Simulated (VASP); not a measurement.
Here is a VASP 6.6.1 calculation.

Contents of INCAR:

```
SYSTEM = CeAg
PREC = Accurate
ENCUT = 520
EDIFF = 1E-7
ISMEAR = -1
SIGMA = 0.05
LREAL = .False.
LASPH = .True.
NELM = 120
ALGO = Normal
ISIF = 2
LWAVE = .False.
LCHARG = .False.
ISPIN = 2
MAGMOM = 1 0
LORBIT = 11
LMAXMIX = 6
GGA = PE
NBANDS = 22
```

File KPOINTS:

```
Automatic mesh
0
Gamma
  7 7 7
  0 0 0
```

File POSCAR:

```
CeAg
1.0
    3.7390000000      0.0000000000      0.0000000000
    0.0000000000      3.7390000000      0.0000000000
    0.0000000000      0.0000000000      3.8110000000
Ce Ag
1 1
Direct
    0.4903930000      0.4946700000      0.5052210000
    0.0097590000     -0.0038740000      0.0011200000
```

Potentials or basis: VASP PAW PBE potentials, release 64 (Ce, Ag).

Launch:

```console
$ cat potpaw_PBE.64/Ce/POTCAR potpaw_PBE.64/Ag/POTCAR > POTCAR
$ mpirun -np 1 vasp_std > vasp.out
```

Q: Predict the largest force.

A: 0.156 eV/Å.

Q: Estimate the site moments.

A: Ce +1.07; Ag +0.03 μB.

Stress tensor (GPa, compression positive):
```
-1.25  0.01 -0.02
 0.01 -1.18  0.00
-0.02  0.00 -1.03
```

Caveat: the magnetic or orbital state may not be the lowest. The state reached can hang on the start; a lower one may exist.

The PBE single point behind this (2 atoms in its input) took 9.8 min of wall time on one MPI rank of Intel Xeon Platinum 8488C (Sapphire Rapids). The host was shared with other jobs, which can slow a run.
